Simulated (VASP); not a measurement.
# Zr7Sb8Pd8 (a cell with a defect) in VASP: further runs

The runs below take Zr7Sb8Pd8 (a cell with a defect) through single point, with PBE.

All numbers are computed with VASP 6.6.1; they aren't measurements. Logs are shortened: lines on timing, memory, paths and dates and some standing lists are left out, and cuts for length are marked.

## (1) Starting point

The cell holds a defect, 23 atoms: a = 6.883 Å, b = 8.664 Å, c = 7.949 Å, α = 90.00°, β = 90.00°, γ = 90.00°.

## (2) Single point, PBE

INCAR

```
PREC = Accurate
ENCUT = 520
EDIFF = 1E-7
ISMEAR = 1
SIGMA = 0.15
LREAL = Auto
LASPH = True
NELM = 100
ALGO = Fast
ISIF = 2
LWAVE = False
LCHARG = False
GGA = PE
NBANDS = 119
```

KPOINTS

```
regular mesh
0
Gamma
  2 2 2
```

POSCAR

```
Zr7Sb8Pd8
1.0
    6.8825580000      0.0000000000      0.0000000000
    0.0000000000      8.6643060000      0.0000000000
    0.0000000000      0.0000000000      7.9491830000
Sb Zr Pd
8 7 8
Direct
    0.2332211367      0.1377953410      0.1116671990
    0.2401886043      0.3757422695      0.6107246493
    0.7583853271      0.1292332011      0.3805159599
    0.7719215733      0.3757314204      0.9054077633
    0.2332231708      0.6136900059      0.1116654378
    0.2569441478      0.8757306125      0.6194847949
    0.7583859083      0.6222485679      0.3804920581
    0.7459810727      0.8757500024      0.8866161466
    0.5330490495      0.1307788529      0.6971110113
    0.0253102117      0.1239642275      0.7969703302
    0.4738988033      0.3757455011      0.3019419732
    0.5330741855      0.6206925286      0.6971160432
    0.9784376681      0.8757471170      0.1954241084
    0.0252926310      0.6275114245      0.7969720913
    0.4739878690      0.8757449241      0.3014513567
    0.6321116364      0.1236112852      0.0607575646
    0.8359348370      0.3757445778      0.5688833683
    0.1530816013      0.1187998208      0.4367279002
    0.3718271608      0.3757396149      0.9287126740
    0.6321030640      0.6278717534      0.0607285051
    0.8554809128      0.8757321129      0.5586761558
    0.1530731742      0.6326694833      0.4367146913
    0.3510161484      0.8757394995      0.9466044498
```

Potentials or basis: VASP PAW PBE potentials, release 64 (Sb, Zr_sv, Pd).

Launch:

```
$ cat potpaw_PBE.64/Sb/POTCAR potpaw_PBE.64/Zr_sv/POTCAR potpaw_PBE.64/Pd/POTCAR > POTCAR
$ mpirun -np 1 vasp_std > vasp.out
```

OUTCAR:

```text
PREC = Accurate
   ENCUT = 520
   EDIFF = 1E-7
   ISMEAR = 1
   LREAL = Auto
   LASPH = True
   NELM = 100
   ISIF = 2
   GGA = PE

 ion  position               nearest neighbor table
   1  0.233  0.138  0.112-  18 2.65  19 2.70  23 2.74  16 2.78  10 2.88  13 2.95  11 3.05  15 3.19

   2  0.240  0.376  0.611-  19 2.69  22 2.69  18 2.69  17 2.80  11 2.93   9 3.01  12 3.01  10 3.02
                            14 3.02
   3  0.758  0.129  0.381-  17 2.66  16 2.69  21 2.70  18 2.75   9 2.96  11 2.96  15 3.01  13 3.05
                            10 3.79
   4  0.772  0.376  0.905-  16 2.69  20 2.69  17 2.71  19 2.76  10 2.92  14 2.92  12 3.15   9 3.15
                            11 3.76
   5  0.233  0.614  0.112-  22 2.65  19 2.70  23 2.74  20 2.78  14 2.88  13 2.95  11 3.05  15 3.19

   6  0.257  0.876  0.619-  18 2.66  22 2.66  23 2.68  21 2.81  15 2.94   9 2.98  12 2.98  14 3.03
                            10 3.03
   7  0.758  0.622  0.380-  17 2.66  20 2.69  21 2.70  22 2.75  12 2.96  11 2.96  15 3.01  13 3.05
                            14 3.79
   8  0.746  0.876  0.887-  16 2.67  20 2.67  21 2.71  23 2.76  13 2.93  10 2.97  14 2.97   9 3.05
                            12 3.05  15 3.79
   9  0.533  0.131  0.697-   3 2.96  16 2.97   6 2.98   2 3.01  19 3.02   8 3.05  17 3.14   4 3.15
                            23 3.22  21 3.32  18 3.34  10 3.48  10 3.58  11 3.81  15 3.87
  10  0.025  0.124  0.797-   1 2.88   4 2.92   8 2.97  18 3.00   2 3.02   6 3.03  21 3.10  17 3.12
                            23 3.33  19 3.40  16 3.42   9 3.48   9 3.58   3 3.79  13 3.84
  11  0.474  0.376  0.302-   2 2.93   7 2.96   3 2.96   5 3.05   1 3.05  19 3.05  16 3.10  20 3.10
                            17 3.27  22 3.31  18 3.31   4 3.76  12 3.81   9 3.81
  12  0.533  0.621  0.697-   7 2.96  20 2.97   6 2.98   2 3.01  19 3.02   8 3.05  17 3.14   4 3.15
                            23 3.22  21 3.32  22 3.34  14 3.48  14 3.58  11 3.81  15 3.87
  13  0.978  0.876  0.195-   8 2.93   1 2.95   5 2.95  21 3.01   7 3.05   3 3.05  18 3.09  22 3.09
                            23 3.24  16 3.38  20 3.38  15 3.51  15 3.57  10 3.84  14 3.84
  14  0.025  0.628  0.797-   5 2.88   4 2.92   8 2.97  22 3.00   2 3.02   6 3.03  21 3.10  17 3.12
                            23 3.33  19 3.40  20 3.42  12 3.48  12 3.58   7 3.79  13 3.84
  15  0.474  0.876  0.301-   6 2.94  23 2.94   3 3.01   7 3.01  16 3.08  20 3.08   1 3.19   5 3.19
                            18 3.24  22 3.24  21 3.33  13 3.51  13 3.57   8 3.79   9 3.87  12 3.87
  16  0.632  0.124  0.061-   8 2.67   3 2.69   4 2.69   1 2.78   9 2.97  19 3.01  23 3.03  15 3.08
                            11 3.10  13 3.38  10 3.42
  17  0.836  0.376  0.569-   3 2.66   7 2.66   4 2.71   2 2.80  14 3.12  10 3.12  12 3.14   9 3.14
                            11 3.27  22 3.29  18 3.29
  18  0.153  0.119  0.437-   1 2.65   6 2.66   2 2.69   3 2.75  10 3.00  13 3.09  21 3.09  15 3.24
                            17 3.29  11 3.31   9 3.34
  19  0.372  0.376  0.929-   2 2.69   1 2.70   5 2.70   4 2.76  20 3.01  16 3.01  12 3.02   9 3.02
                            11 3.05  10 3.40  14 3.40
  20  0.632  0.628  0.061-   8 2.67   7 2.69   4 2.69   5 2.78  12 2.97  19 3.01  23 3.03  15 3.08
                            11 3.10  13 3.38  14 3.42
  21  0.855  0.876  0.559-   7 2.70   3 2.70   8 2.71   6 2.81  13 3.01  22 3.09  18 3.09  14 3.10
                            10 3.10  12 3.32   9 3.32  15 3.33
  22  0.153  0.633  0.437-   5 2.65   6 2.66   2 2.69   7 2.75  14 3.00  13 3.09  21 3.09  15 3.24
                            17 3.29  11 3.31  12 3.34
  23  0.351  0.876  0.947-   6 2.68   5 2.74   1 2.74   8 2.76  15 2.94  20 3.03  16 3.03   9 3.22
                            12 3.22  13 3.24  10 3.33  14 3.33

  LATTYP: Found a simple orthorhombic cell.
 ALAT       =     6.8825580000
 B/A-ratio  =     1.1549750834
 C/A-ratio  =     1.2588787483

  Lattice vectors:

 A1 = (  -6.8825580000,   0.0000000000,   0.0000000000)
 A2 = (   0.0000000000,   0.0000000000,   7.9491830000)
[... 45 lines left out ...]
   NUPDOWN=      -1.0000    fix difference up-down
   EMIN   =  10.00;   EMAX   =-10.00  energy-range for DOS
   EFERMI =   0.00;   METHOD = LEGACY
   ISMEAR =     1;   SIGMA  =   0.15  broadening in eV -4-tet -1-fermi 0-gaus
   EFERMI_NEDOS =   21; number of points for ismear=-14 and -15
   IALGO  =     68    algorithm
   IMIX   =      4    mixing-type and parameters
     AMIX     =   0.40;   BMIX     =  1.00
     AMIX_MAG =   1.60;   BMIX_MAG =  1.00
  volume/ion in A,a.u.               =      20.61       139.08
  Fermi-wavevector in a.u.,A,eV,Ry     =   1.235993  2.335689 20.785346  1.527680
  Thomas-Fermi vector in A             =   2.370620
   LORBIT       =      0    0 simple, 1 ext, 2 COOP (PROOUT), +10 PAW based schemes
   GGA     = PE    functional components
   LHFCALC =     F    Hartree Fock is set to
   AEXX    =    0.0000 exact exchange contribution
   IVDW    =     0    specifies the selected vdW correction
   LEPSILON=     F    determine dielectric tensor
   LRPA    =     F    only Hartree local field effects (RPA)
 non-spin polarized calculation
 RMM-DIIS sequential band-by-band and
 Methfessel and Paxton  Order N= 1 SIGMA  =   0.15
  energy-cutoff  :      520.00
  volume of cell :      474.03
 maximum number of plane-waves:     12812
 NGX is ok and might be reduce to    54
   NGX = 25   NGY = 33   NGZ = 29

 number of electron     204.0000003 magnetization

 Free energy of the ion-electron system (eV)
  ---------------------------------------------------
  ext. energy  EPLUGINS =         0.00000000
  ---------------------------------------------------
  free energy    TOTEN  =      -151.15815999 eV

  energy without entropy =     -151.16073592  energy(sigma->0) =     -151.15901863

 E-fermi :   9.9717     XC(G=0): -11.3553

 val. band max:        9.9652376482   @ k =   0.5000   0.5000   0.5000
 cond. band min:      10.0148731150   @ k =   0.5000   0.0000   0.5000
 fundamental gap:      0.0496354669
 Fermi energy:         9.9716968894

 k-point     1 :       0.0000    0.0000    0.0000
  band No.  band energies     occupation
      1     -39.8662      2.00000
      2     -39.6651      2.00000
      3     -39.6638      2.00000
      4     -39.6551      2.00000
      5     -39.6219      2.00000
      6     -39.5926      2.00000
[... 925 lines left out ...]
    113      10.9512     -0.00000
    114      11.0278     -0.00000
 [bands above 114 left out]

------------------------ aborting loop because EDIFF is reached ----------------------------------------

  FORCE on cell =-STRESS in cart. coord.  units (eV):
  Direction    XX          YY          ZZ          XY          YZ          ZX
  --------------------------------------------------------------------------------------
  -------------------------------------------------------------------------------------
  Total       -0.1979970     -0.5122649      1.5391668      0.0041091      0.0051118     -1.5909500
  in kB       -0.6692111     -1.7314065      5.2022367      0.0138884      0.0172775     -5.3772591
  external PRESSURE =       0.9338731 kB  Pullay stress =       0.0000000 kB

 VOLUME and BASIS-vectors are now :
 -----------------------------------------------------------------------------
  energy-cutoff  :      520.00
  volume of cell :      474.03
      direct lattice vectors                 reciprocal lattice vectors
     6.882558000  0.000000000  0.000000000     0.145294816  0.000000000  0.000000000
     0.000000000  8.664306000  0.000000000     0.000000000  0.115416053  0.000000000
     0.000000000  0.000000000  7.949183000     0.000000000  0.000000000  0.125799092

 POSITION                                       TOTAL-FORCE (eV/Angst)
 -----------------------------------------------------------------------------------
      1.60516      1.19390      0.88766         0.016999     -0.000709      0.004767
      1.65311      3.25555      4.85476        -0.015090      0.001067     -0.012487
      5.21963      1.11972      3.02479         0.013400      0.006303      0.010240
      5.31279      3.25545      7.19725        -0.006283     -0.000447      0.011418
      1.60517      5.31720      0.88765         0.020300     -0.000762      0.006999
      1.76843      7.58760      4.92440        -0.015137     -0.002593      0.002571
[... 15 lines left out ...]
      1.05353      5.48164      3.47152        -0.002898     -0.006209     -0.004658
      2.41589      7.58767      7.52473         0.004376      0.002672     -0.005099
 -----------------------------------------------------------------------------------
    total drift:                                0.002710     -0.001996     -0.004449

  FREE ENERGIE OF THE ION-ELECTRON SYSTEM (eV)
  ---------------------------------------------------
  free  energy   TOTEN  =      -151.1581599918 eV

  energy  without entropy=     -151.1607359190  energy(sigma->0) =     -151.15901863
```

It took 20 min on 1 thread of Intel Xeon Platinum 8559C (Emerald Rapids), shared host; peak memory 0.64 GiB.

Results:

```
Free energy            : -151.1582 eV
Pressure               : 0.1 GPa
Largest force          : 0.022 eV/Å
Band gap on the k mesh : none (metal or under the smearing width)
```

Forces on the atoms (eV/Å):
```
Sb   0.017 -0.001  0.005
Sb  -0.015  0.001 -0.012
Sb   0.013  0.006  0.010
Sb  -0.006  0.000  0.011
Sb   0.020 -0.001  0.007
Sb  -0.015 -0.003  0.003
Sb   0.014 -0.003  0.016
Sb  -0.011 -0.003  0.007
Zr   0.007  0.008 -0.013
Zr  -0.002 -0.009  0.005
Zr  -0.013  0.000  0.000
Zr   0.006 -0.008 -0.013
Zr  -0.014  0.000 -0.017
Zr  -0.002  0.009  0.005
Zr  -0.005 -0.001  0.002
Pd   0.009 -0.008  0.003
Pd   0.005  0.001 -0.006
Pd  -0.001  0.005 -0.005
Pd  -0.004  0.003  0.002
Pd   0.011  0.006  0.003
Pd  -0.016  0.001 -0.006
Pd  -0.003 -0.006 -0.005
Pd   0.004  0.003 -0.005
```

Stress tensor (GPa, compression positive):
```
-0.07  0.00 -0.54
 0.00 -0.17  0.00
-0.54  0.00  0.52
```

Levels at points of the mesh, in eV from the Fermi level:
```
           k point  band 98  band 99  band 100  band 101  band 102  band 103  band 104  band 105  band 106  band 107
(0.00, 0.00, 0.00)    -0.91    -0.78     -0.56     -0.04      0.20      0.22      0.28      0.33      0.35      0.48
(0.50, 0.00, 0.00)    -0.85    -0.79     -0.42     -0.05     -0.02      0.13      0.21      0.27      0.41      0.46
(0.00, 0.50, 0.00)    -1.10    -0.90     -0.69     -0.32     -0.15      0.18      0.50      0.56      0.59      0.77
(0.50, 0.50, 0.00)    -1.02    -0.84     -0.82     -0.25     -0.10     -0.09      0.16      0.17      0.36      0.43
(0.00, 0.00, 0.50)    -1.15    -1.09     -0.76     -0.50     -0.48     -0.23      0.13      0.57      0.75      0.76
(0.50, 0.00, 0.50)    -0.78    -0.64     -0.52     -0.43     -0.22      0.04      0.09      0.24      0.45      0.73
(0.00, 0.50, 0.50)    -1.03    -0.92     -0.76     -0.40     -0.37     -0.32      0.29      0.72      0.73      0.79
(0.50, 0.50, 0.50)    -0.78    -0.69     -0.64     -0.01      0.05      0.09      0.10      0.17      0.42      0.50
```

Caveat: the k mesh is coarse (spacing up to 0.46 Å⁻¹), so the values aren't converged. Spin-orbit coupling is left out, which matters for the levels of Sb.

## (3) Single point, PBE

INCAR

```
PREC     = Accurate       # precision mode
ENCUT    = 520            # plane-wave cutoff, eV
EDIFF    = 1E-7           # SCF threshold, eV
ISMEAR   = 1              # smearing method
SIGMA    = 0.15           # smearing width, eV
LREAL    = Auto         
LASPH    = True           # aspherical terms in the spheres
NELM     = 100            # most SCF steps
ALGO     = Fast           # electronic algorithm
ISIF     = 2              # what is computed and relaxed
LWAVE    = False          # write WAVECAR
LCHARG   = True           # write CHGCAR
GGA      = PE             # functional
LELF     = True           # ELF
LVHAR    = True         
NBANDS   = 119            # bands
```

KPOINTS is that of step 2.

POSCAR

```
Zr7Sb8Pd8
1.0
    6.8825580000      0.0000000000      0.0000000000
    0.0000000000      8.6643060000      0.0000000000
    0.0000000000      0.0000000000      7.9491830000
Sb Zr Pd
8 7 8
Direct
    0.2382099795      0.1366624170      0.1170887625
    0.2358795959      0.3727393746      0.6192443928
    0.7658383700      0.1377440963      0.3717792130
    0.7349318378      0.3602245812      0.8892215716
    0.2623475167      0.6323904073      0.1328337768
    0.2422623972      0.8682935483      0.6279111954
    0.7640547308      0.6257012391      0.3753032230
    0.7562705610      0.8665007907      0.8763661624
    0.5273810987      0.1194519215      0.6868837967
    0.0240419332      0.1257418655      0.8025938011
    0.4718800771      0.3769022008      0.3134874364
    0.5309188822      0.6201214500      0.6884535178
    0.9781799151      0.8775121747      0.1915906326
    0.0245092014      0.5924481430      0.8432726986
    0.4776219830      0.8840049047      0.3137072074
    0.6361229357      0.1082287491      0.0577217810
    0.8365532118      0.3805724313      0.5638700229
    0.1548799153      0.1169771705      0.4419813961
    0.3475527558      0.3816114066      0.9427297120
    0.6496256188      0.6231664717      0.0567363967
    0.8524747630      0.8834853017      0.5513001776
    0.1508100622      0.6271545580      0.4503526966
    0.3579692318      0.8821777532      0.9436500581
```

Potentials or basis: VASP PAW PBE potentials, release 64 (Sb, Zr_sv, Pd).

Launch:

```
$ cat potpaw_PBE.64/Sb/POTCAR potpaw_PBE.64/Zr_sv/POTCAR potpaw_PBE.64/Pd/POTCAR > POTCAR
$ mpirun -np 1 vasp_std > vasp.out
```

Run time: 34 min. Hardware: 1 thread of AMD EPYC 7R13 (Zen 3), shared host; peak memory 0.63 GiB.

It converged, with:

| Property | Result |
| --- | --- |
| Free energy | -150.4943 eV |
| Pressure | 0.8 GPa |
| Largest force | 1.471 eV/Å |
| Band gap on the k mesh | none (metal or under the smearing width) |

Forces on the atoms (eV/Å):
```
Sb  -0.002 -0.029  0.001
Sb   0.040 -0.075 -0.042
Sb  -0.009 -0.099  0.102
Sb   0.325  0.212  0.302
Sb  -0.309 -0.316 -0.069
Sb   0.051  0.030  0.045
Sb  -0.016 -0.042  0.089
Sb  -0.140  0.062  0.100
Zr   0.065  0.102  0.145
Zr   0.011 -0.005  0.012
Zr   0.018 -0.061 -0.014
Zr   0.012 -0.065  0.141
Zr  -0.025 -0.086  0.052
Zr   0.183  0.832 -1.199
Zr  -0.039 -0.132 -0.041
Pd  -0.022  0.058  0.024
Pd  -0.054 -0.081  0.058
Pd   0.013 -0.043 -0.025
Pd   0.075 -0.017 -0.054
Pd  -0.069  0.008  0.056
Pd   0.008 -0.088  0.100
Pd  -0.046  0.018  0.086
Pd  -0.066 -0.181  0.131
```

Stress tensor (GPa, compression positive):
```
1.43 0.22 0.21
0.22 0.12 0.26
0.21 0.26 0.93
```

Levels at points of the mesh, in eV from the Fermi level:
```
           k point  band 98  band 99  band 100  band 101  band 102  band 103  band 104  band 105  band 106  band 107
(0.00, 0.00, 0.00)    -0.98    -0.65     -0.58      0.06      0.14      0.27      0.38      0.44      0.56      0.59
(0.50, 0.00, 0.00)    -0.80    -0.67     -0.19     -0.09     -0.04      0.07      0.17      0.26      0.39      0.42
(0.00, 0.50, 0.00)    -1.06    -0.83     -0.73     -0.25     -0.05      0.36      0.40      0.48      0.58      0.64
(0.50, 0.50, 0.00)    -1.02    -0.86     -0.67     -0.20     -0.13      0.03      0.17      0.20      0.34      0.46
(0.00, 0.00, 0.50)    -1.02    -0.85     -0.76     -0.45     -0.39     -0.19      0.20      0.41      0.51      0.74
(0.50, 0.00, 0.50)    -0.72    -0.65     -0.48     -0.26     -0.19      0.00      0.07      0.18      0.49      0.66
(0.00, 0.50, 0.50)    -1.10    -0.90     -0.83     -0.38     -0.28     -0.10      0.27      0.51      0.69      0.85
(0.50, 0.50, 0.50)    -0.73    -0.59     -0.49     -0.04      0.01      0.05      0.09      0.19      0.48      0.49
```

Caveat: the k mesh is coarse (spacing up to 0.46 Å⁻¹), so the values aren't converged. Spin-orbit coupling is left out, which matters for the levels of Sb.

## (4) Single point, PBE

INCAR

```
  PREC = Accurate
  ENCUT = 520
  EDIFF = 1E-6
  ISMEAR = 1
  SIGMA = 0.15
  LREAL = Auto
  LASPH = True
  NELM = 100
  ALGO = Fast
  ISIF = 2
  LWAVE = False
  LCHARG = True
  GGA = PE
  LELF = True
  LVHAR = True
  NBANDS = 119
```

KPOINTS

```
Automatic mesh
0
Gamma
  2 2 2
```

POSCAR

```
Zr7Sb8Pd8
1.0
    6.8825580000      0.0000000000      0.0000000000
    0.0000000000      8.6643060000      0.0000000000
    0.0000000000      0.0000000000      7.9491830000
Sb Zr Pd
8 7 8
Direct
    0.2374846678      0.1402904053      0.1220265026
    0.2313407312      0.3756769440      0.6267691912
    0.7676438034      0.1404428699      0.3710439173
    0.7065514014      0.3422171378      0.8637339208
    0.2907963870      0.6582666863      0.1375166479
    0.2348353621      0.8614027482      0.6283023048
    0.7697688853      0.6245694693      0.3715993203
    0.7676853577      0.8595080783      0.8749377137
    0.5208724721      0.1094421180      0.6776346701
    0.0212348374      0.1219056668      0.8060945383
    0.4707838278      0.3782212909      0.3174353893
    0.5301399567      0.6221847428      0.6820129817
    0.9801304980      0.8801257712      0.1931418612
   -0.0036339686      0.5029618068      1.0009597213
    0.4812700452      0.8919598408      0.3208076855
    0.6390517886      0.1027670306      0.0622494161
    0.8435584560      0.3814525941      0.5605636453
    0.1532713564      0.1165649043      0.4484882283
    0.3449949859      0.3823626497      0.9456438479
    0.6497354617      0.6232671145      0.0537258986
    0.8490250282      0.8842834037      0.5489776748
    0.1567575602      0.6198810384      0.4409277029
    0.3657911782      0.8956547703      0.9369128878
```

Launch:

```
$ cat potpaw_PBE.64/Sb/POTCAR potpaw_PBE.64/Zr_sv/POTCAR potpaw_PBE.64/Pd/POTCAR > POTCAR
$ mpirun -np 1 vasp_std > vasp.out
```

Run time: 13 min. Hardware: 1 thread of Intel Xeon 6975P-C (Granite Rapids), shared host; peak memory 0.65 GiB.

Results (log left out):

- Free energy: -147.5463 eV
- Pressure: 3.9 GPa
- Largest force: 0.040 eV/Å
- Band gap on the k mesh: none (metal or under the smearing width)

Forces in eV/Å, atoms in the order of the input:
```
Sb   0.014  0.011 -0.010
Sb  -0.017  0.001 -0.006
Sb   0.020 -0.004  0.012
Sb   0.011  0.027  0.028
Sb  -0.005 -0.006 -0.013
Sb  -0.024  0.006 -0.008
Sb   0.025  0.004  0.009
Sb  -0.019 -0.004  0.019
Zr  -0.003  0.000 -0.008
Zr   0.009  0.011 -0.008
Zr   0.005  0.002  0.007
Zr  -0.007 -0.002 -0.014
Zr  -0.017 -0.012  0.006
Zr   0.003 -0.012 -0.004
Zr   0.000 -0.013  0.002
Pd  -0.004 -0.005  0.005
Pd  -0.013 -0.001  0.006
Pd   0.000  0.005  0.009
Pd   0.030 -0.015 -0.001
Pd  -0.021  0.002 -0.011
Pd   0.000 -0.004 -0.009
Pd   0.010  0.001 -0.007
Pd   0.001  0.006 -0.006
```

Stress tensor (GPa, compression positive):
```
6.89 2.73 1.49
2.73 2.51 0.35
1.49 0.35 2.44
```

Levels at points of the mesh, in eV from the Fermi level:
```
           k point  band 99  band 100  band 101  band 102  band 103  band 104  band 105  band 106
(0.00, 0.00, 0.00)    -0.67     -0.30     -0.01      0.09      0.21      0.43      0.47      0.51
(0.50, 0.00, 0.00)    -0.51     -0.46     -0.28      0.00      0.07      0.22      0.27      0.42
(0.00, 0.50, 0.00)    -0.57     -0.57     -0.15     -0.05      0.29      0.46      0.54      0.56
(0.50, 0.50, 0.00)    -0.71     -0.62     -0.13     -0.01      0.06      0.13      0.24      0.32
(0.00, 0.00, 0.50)    -0.80     -0.56     -0.41     -0.33     -0.09      0.18      0.47      0.63
(0.50, 0.00, 0.50)    -0.58     -0.45     -0.23     -0.18     -0.01      0.09      0.14      0.33
(0.00, 0.50, 0.50)    -0.72     -0.43     -0.26     -0.12      0.01      0.35      0.46      0.63
(0.50, 0.50, 0.50)    -0.51     -0.48     -0.08     -0.05     -0.03      0.20      0.23      0.30
```

Caveat: the k mesh is coarse (spacing up to 0.46 Å⁻¹), so the values aren't converged. The run has no spin-orbit coupling, so splittings on Sb are missing.
